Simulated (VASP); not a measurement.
# AlAg (P1) in VASP: further runs

Runs on AlAg. Level: LDA. Tasks: single point.

Everything below comes from runs of VASP 6.6.1. Logs are shortened: lines on timing, memory, paths and dates and some standing lists are left out, and cuts for length are marked.

## 1. The structure

The typed cell holds 2 atoms: a = 2.927 Å, b = 2.895 Å, c = 4.428 Å, α = 89.47°, β = 88.56°, γ = 118.92°.

The cell comes from a database or a generator and needn't be the stable form of this composition.

## 2. Single point, LDA

The input, INCAR:

```
SYSTEM = AlAg
  PREC = Accurate
  ENCUT = 520
  EDIFF = 1E-6
  ISMEAR = 1
  SIGMA = 0.3
  LREAL = .False.
  LASPH = .True.
  NELM = 100
  ALGO = Normal
  ISIF = 2
  LWAVE = .False.
  LCHARG = .False.
  GGA = CA
  NBANDS = 14
```

The input, KPOINTS:

```
Automatic mesh
0
Gamma
  9 9 5
  0 0 0
```

The input, POSCAR:

```
AlAg
1.0
    2.9263870000      0.0365798375      0.0365798375
   -1.4315139375      2.5160350875      0.0133891500
    0.0553450500      0.0553450500      4.4276040000
Al Ag
1 1
Direct
    0.0000000000      0.0000000000      0.5000000000
    0.6666666667      0.3333333333      0.0000000000
```

Potentials or basis: VASP PAW LDA potentials, release 64 (Al, Ag).

Launch:

```
$ cat potpaw_LDA.64/Al/POTCAR potpaw_LDA.64/Ag/POTCAR > POTCAR
$ mpirun -np 1 vasp_std > vasp.out
```

OUTCAR:

```text
SYSTEM = AlAg
   PREC = Accurate
   ENCUT = 520
   EDIFF = 1E-6
   ISMEAR = 1
   LREAL = .False.
   LASPH = .True.
   NELM = 100
   ISIF = 2
   GGA = CA

 ion  position               nearest neighbor table
   1  0.000  0.000  0.500-   2 2.75   2 2.75   2 2.76   2 2.79   2 2.82   2 2.84
   2  0.667  0.333  0.000-   1 2.75   1 2.75   1 2.76   1 2.79   1 2.82   1 2.84

  LATTYP: Found a triclinic cell.
 ALAT       =     2.9585444611
 B/A-ratio  =     0.9784527682
 C/A-ratio  =     1.4967818863
 COS(alpha) =     0.0093068579
 COS(beta)  =     0.0339852517
 COS(gamma) =     0.5001184875

  Lattice vectors:

 A1 = (   1.4948730625,   2.5526149250,   0.0499689875)
 A2 = (  -1.4315139375,   2.5160350875,   0.0133891500)
 A3 = (   0.0553450500,   0.0553450500,   4.4276040000)

Analysis of symmetry for initial positions (statically):
=====================================================================
 Subroutine PRICEL returns:
 Original cell was already a primitive cell.

 Routine SETGRP: Setting up the symmetry group for a
 triclinic supercell.

 Subroutine GETGRP returns: Found  1 space group operations
 (whereof  1 operations were pure point group operations)
 out of a pool of  2 trial point group operations.

The static configuration has the point symmetry C_1 .

Analysis of symmetry for dynamics (positions and initial velocities):
=====================================================================
 Subroutine PRICEL returns:
 Original cell was already a primitive cell.

 Routine SETGRP: Setting up the symmetry group for a
 triclinic supercell.

 Subroutine GETGRP returns: Found  1 space group operations
 (whereof  1 operations were pure point group operations)
 out of a pool of  2 trial point group operations.

The dynamic configuration has the point symmetry C_1 .

 Subroutine INISYM returns: Found  1 space group operations
 (whereof  1 operations are pure point group operations),
 and found     1 'primitive' translations

----------------------------------------------------------------------------------------

                                     Primitive cell

  volume of cell :      32.8217

  direct lattice vectors                    reciprocal lattice vectors
     2.926387000  0.036579837  0.036579837     0.339387359  0.193131989 -0.006656492
    -1.431513938  2.516035088  0.013389150    -0.004872891  0.394704206 -0.004872891
     0.055345050  0.055345050  4.427604000    -0.002789204 -0.002789204  0.225925520
[... 95 lines left out ...]
   NELECT =      14.0000    total number of electrons
   NUPDOWN=      -1.0000    fix difference up-down
   EMIN   =  10.00;   EMAX   =-10.00  energy-range for DOS
   EFERMI =   0.00;   METHOD = LEGACY
   ISMEAR =     1;   SIGMA  =   0.30  broadening in eV -4-tet -1-fermi 0-gaus
   EFERMI_NEDOS =   21; number of points for ismear=-14 and -15
   IALGO  =     38    algorithm
   IMIX   =      4    mixing-type and parameters
     AMIX     =   0.40;   BMIX     =  1.00
     AMIX_MAG =   1.60;   BMIX_MAG =  1.00
  volume/ion in A,a.u.               =      16.41       110.75
  Fermi-wavevector in a.u.,A,eV,Ry     =   1.232340  2.328785 20.662649  1.518662
  Thomas-Fermi vector in A             =   2.367114
   LORBIT       =      0    0 simple, 1 ext, 2 COOP (PROOUT), +10 PAW based schemes
   GGA     = CA    functional components
   LHFCALC =     F    Hartree Fock is set to
   AEXX    =    0.0000 exact exchange contribution
   IVDW    =     0    specifies the selected vdW correction
   LEPSILON=     F    determine dielectric tensor
   LRPA    =     F    only Hartree local field effects (RPA)
 non-spin polarized calculation
 Methfessel and Paxton  Order N= 1 SIGMA  =   0.30
  energy-cutoff  :      520.00
  volume of cell :       32.82
 maximum number of plane-waves:       902
 NGX is ok and might be reduce to    24
   NGX = 11   NGY = 11   NGZ = 17

 number of electron      14.0000004 magnetization

 Free energy of the ion-electron system (eV)
  ---------------------------------------------------
  ext. energy  EPLUGINS =         0.00000000
  ---------------------------------------------------
  free energy    TOTEN  =        -8.12640188 eV

  energy without entropy =       -8.12819352  energy(sigma->0) =       -8.12699909

 E-fermi :   8.8963     XC(G=0): -11.5911

 val. band max:        8.8518668419   @ k =   0.4444   0.1111   0.4000
 cond. band min:       8.9004283206   @ k =  -0.1111  -0.4444   0.4000
 fundamental gap:      0.0485614787
 Fermi energy:         8.8962578085

 k-point     1 :       0.0000    0.0000    0.0000
  band No.  band energies     occupation
      1      -1.5747      2.00000
      2       1.8897      2.00000
      3       3.0768      2.00000
      4       3.2840      2.00000
      5       3.9348      2.00000
      6       3.9754      2.00000
      7       6.0738      2.00000
      8       9.0400      0.28323
      9      19.3990      0.00000
     10      19.9363      0.00000
     11      20.3343      0.00000
     12      20.9107      0.00000
     13      21.4740      0.00000
     14      24.7370      0.00000
[... 377 lines left out ...]
      1       0.7601      2.00000
      2       2.2215      2.00000
      3       2.4563      2.00000
      4       3.6404      2.00000
      5       3.7157      2.00000
      6       4.3341      2.00000
      7       9.5733     -0.00640
      8       9.7669     -0.00032
      9      10.9226     -0.00000
     10      15.4111      0.00000
     11      17.2253      0.00000
     12      18.0020      0.00000
     13      19.6082      0.00000
     14      23.8698      0.00000

 [... further k-points ...]

------------------------ aborting loop because EDIFF is reached ----------------------------------------

  FORCE on cell =-STRESS in cart. coord.  units (eV):
  Direction    XX          YY          ZZ          XY          YZ          ZX
  --------------------------------------------------------------------------------------
  -------------------------------------------------------------------------------------
  Total       -0.6444799     -0.6684760     -1.4796759     -0.1855286     -0.1466589     -0.1255265
  in kB      -31.4600214    -32.6313820    -72.2297768     -9.0565014     -7.1590941     -6.1275247
  external PRESSURE =     -45.4403934 kB  Pullay stress =       0.0000000 kB

 VOLUME and BASIS-vectors are now :
 -----------------------------------------------------------------------------
  energy-cutoff  :      520.00
  volume of cell :       32.82
      direct lattice vectors                 reciprocal lattice vectors
     2.926387000  0.036579837  0.036579837     0.339387359  0.193131989 -0.006656492
    -1.431513938  2.516035088  0.013389150    -0.004872891  0.394704206 -0.004872891
     0.055345050  0.055345050  4.427604000    -0.002789204 -0.002789204  0.225925520

 POSITION                                       TOTAL-FORCE (eV/Angst)
 -----------------------------------------------------------------------------------
      0.02767      0.02767      2.21380        -0.011451     -0.000934     -0.007266
      1.47375      0.86306      0.02885         0.011451      0.000934      0.007266
 -----------------------------------------------------------------------------------
    total drift:                               -0.000325     -0.000486      0.000003

  FREE ENERGIE OF THE ION-ELECTRON SYSTEM (eV)
  ---------------------------------------------------
  free  energy   TOTEN  =        -8.1264018768 eV

  energy  without entropy=       -8.1281935211  energy(sigma->0) =       -8.12699909
```

stdout:

```text
POSCAR found type information on POSCAR AlAg
 POSCAR found :  2 types and       2 ions
 scaLAPACK will be used
 LDA part: xc-table for (Slater(with rela. corr.)+CA(PZ))
 , standard interpolation
 POSCAR, INCAR and KPOINTS ok, starting setup
 FFT: planning ... GRIDC
 FFT: planning ... GRID_SOFT
 FFT: planning ... GRID
 WAVECAR not read
 entering main loop
```

Wall time 21 s (1 thread of Intel Xeon 6975P-C (Granite Rapids), shared host); peak memory 0.21 GiB.

What came out:

- Free energy: -8.1264 eV
- Pressure: -4.5 GPa
- Largest force: 0.014 eV/Å
- Band gap on the k mesh: none (metal or under the smearing width)

Forces on the atoms (eV/Å):
```
Al  -0.011 -0.001 -0.007
Ag   0.011  0.001  0.007
```

Levels at points of the mesh, in eV from the Fermi level:
```
           k point  band 3  band 4  band 5  band 6  band 7  band 8  band 9  band 10  band 11  band 12
(0.00, 0.00, 0.00)   -5.82   -5.61   -4.96   -4.92   -2.82    0.14   10.50    11.04    11.44    12.01
```

## 3. Single point, LDA

The input, INCAR:

```
SYSTEM = AlAg
  PREC = Accurate
  ENCUT = 520
  EDIFF = 1E-6
  ISMEAR = 1
  SIGMA = 0.3
  LREAL = .FALSE.
  LASPH = .TRUE.
  NELM = 100
  ALGO = Normal
  ISIF = 2
  LWAVE = .FALSE.
  LCHARG = .FALSE.
  GGA = CA
  NBANDS = 14
```

The input, KPOINTS:

```
Automatic mesh
0
G
  9 9 5
  0 0 0
```

The input, POSCAR:

```
AlAg
1.0
    2.9263870000     -0.0365798375     -0.0365798375
   -1.4948720625      2.5526149125     -0.0133891500
   -0.0553450500     -0.0553450500      4.4276040000
Al Ag
1 1
Direct
    0.0000000000      0.0000000000      0.5000000000
    0.6666666667      0.3333333333      0.0000000000
```

Potentials or basis: VASP PAW LDA potentials, release 64 (Al, Ag).

Launch:

```
$ cat potpaw_LDA.64/Al/POTCAR potpaw_LDA.64/Ag/POTCAR > POTCAR
$ mpirun -np 1 vasp_std > vasp.out
```

Wall time 21 s (1 thread of Intel Xeon 6975P-C (Granite Rapids), shared host); peak memory 0.21 GiB.

Results (log left out):

| Property | Result |
| --- | --- |
| Free energy | -8.1246 eV |
| Pressure | -4.6 GPa |
| Largest force | 0.012 eV/Å |
| Band gap on the k mesh | none (metal or under the smearing width) |

Forces in eV/Å, atoms in the order of the input:
```
Al  -0.009  0.000 -0.008
Ag   0.009  0.000  0.008
```

Stress tensor (GPa, compression positive):
```
-3.36  1.26  0.92
 1.26 -3.17  0.99
 0.92  0.99 -7.12
```

Levels at points of the mesh, in eV from the Fermi level:
| k point | band 5 | band 6 | band 7 | band 8 | band 9 | band 10 |
| --- | --- | --- | --- | --- | --- | --- |
| (0.00, 0.00, 0.00) | -4.98 | -4.94 | -2.84 | 0.12 | 10.48 | 11.02 |

## 4. Single point, LDA

The input, INCAR:

```
  PREC = Accurate
  ENCUT = 520
  EDIFF = 1E-6
  ISMEAR = 1
  SIGMA = 0.3
  LREAL = False
  LASPH = True
  NELM = 100
  ALGO = Fast
  ISIF = 2
  LWAVE = False
  LCHARG = False
  GGA = CA
  NBANDS = 14
```

The input, KPOINTS:

```
Automatic mesh
0
Gamma
  9 9 5
```

The input, POSCAR:

```
AlAg
1.0
    2.9263870000      0.0731596750      0.0731596750
   -1.3998348750      2.4977451750      0.0267783000
    0.1106901000      0.1106901000      4.4276040000
Al Ag
1 1
Direct
    0.0000000000      0.0000000000      0.5000000000
    0.6666666667      0.3333333333      0.0000000000
```

Launch:

```
$ cat potpaw_LDA.64/Al/POTCAR potpaw_LDA.64/Ag/POTCAR > POTCAR
$ mpirun -np 1 vasp_std > vasp.out
```

It took 26 s on 1 thread of Intel Xeon 6975P-C (Granite Rapids), shared host; peak memory 0.21 GiB.

It converged, with:

| Quantity | Value |
| --- | --- |
| Free energy | -8.1137 eV |
| Pressure | -4.1 GPa |
| Largest force | 0.050 eV/Å |
| Band gap on the k mesh | none (metal or under the smearing width) |

Forces on the atoms (eV/Å):
```
Al  -0.042 -0.003 -0.027
Ag   0.042  0.003  0.027
```

Stress tensor (GPa, compression positive):
```
-2.47 -1.15 -0.84
-1.15 -3.06 -1.24
-0.84 -1.24 -6.71
```

Levels at points of the mesh, in eV from the Fermi level:
| k point | band 5 | band 6 | band 7 | band 8 | band 9 | band 10 |
| --- | --- | --- | --- | --- | --- | --- |
| (0.00, 0.00, 0.00) | -4.90 | -4.82 | -2.72 | 0.25 | 10.29 | 11.22 |
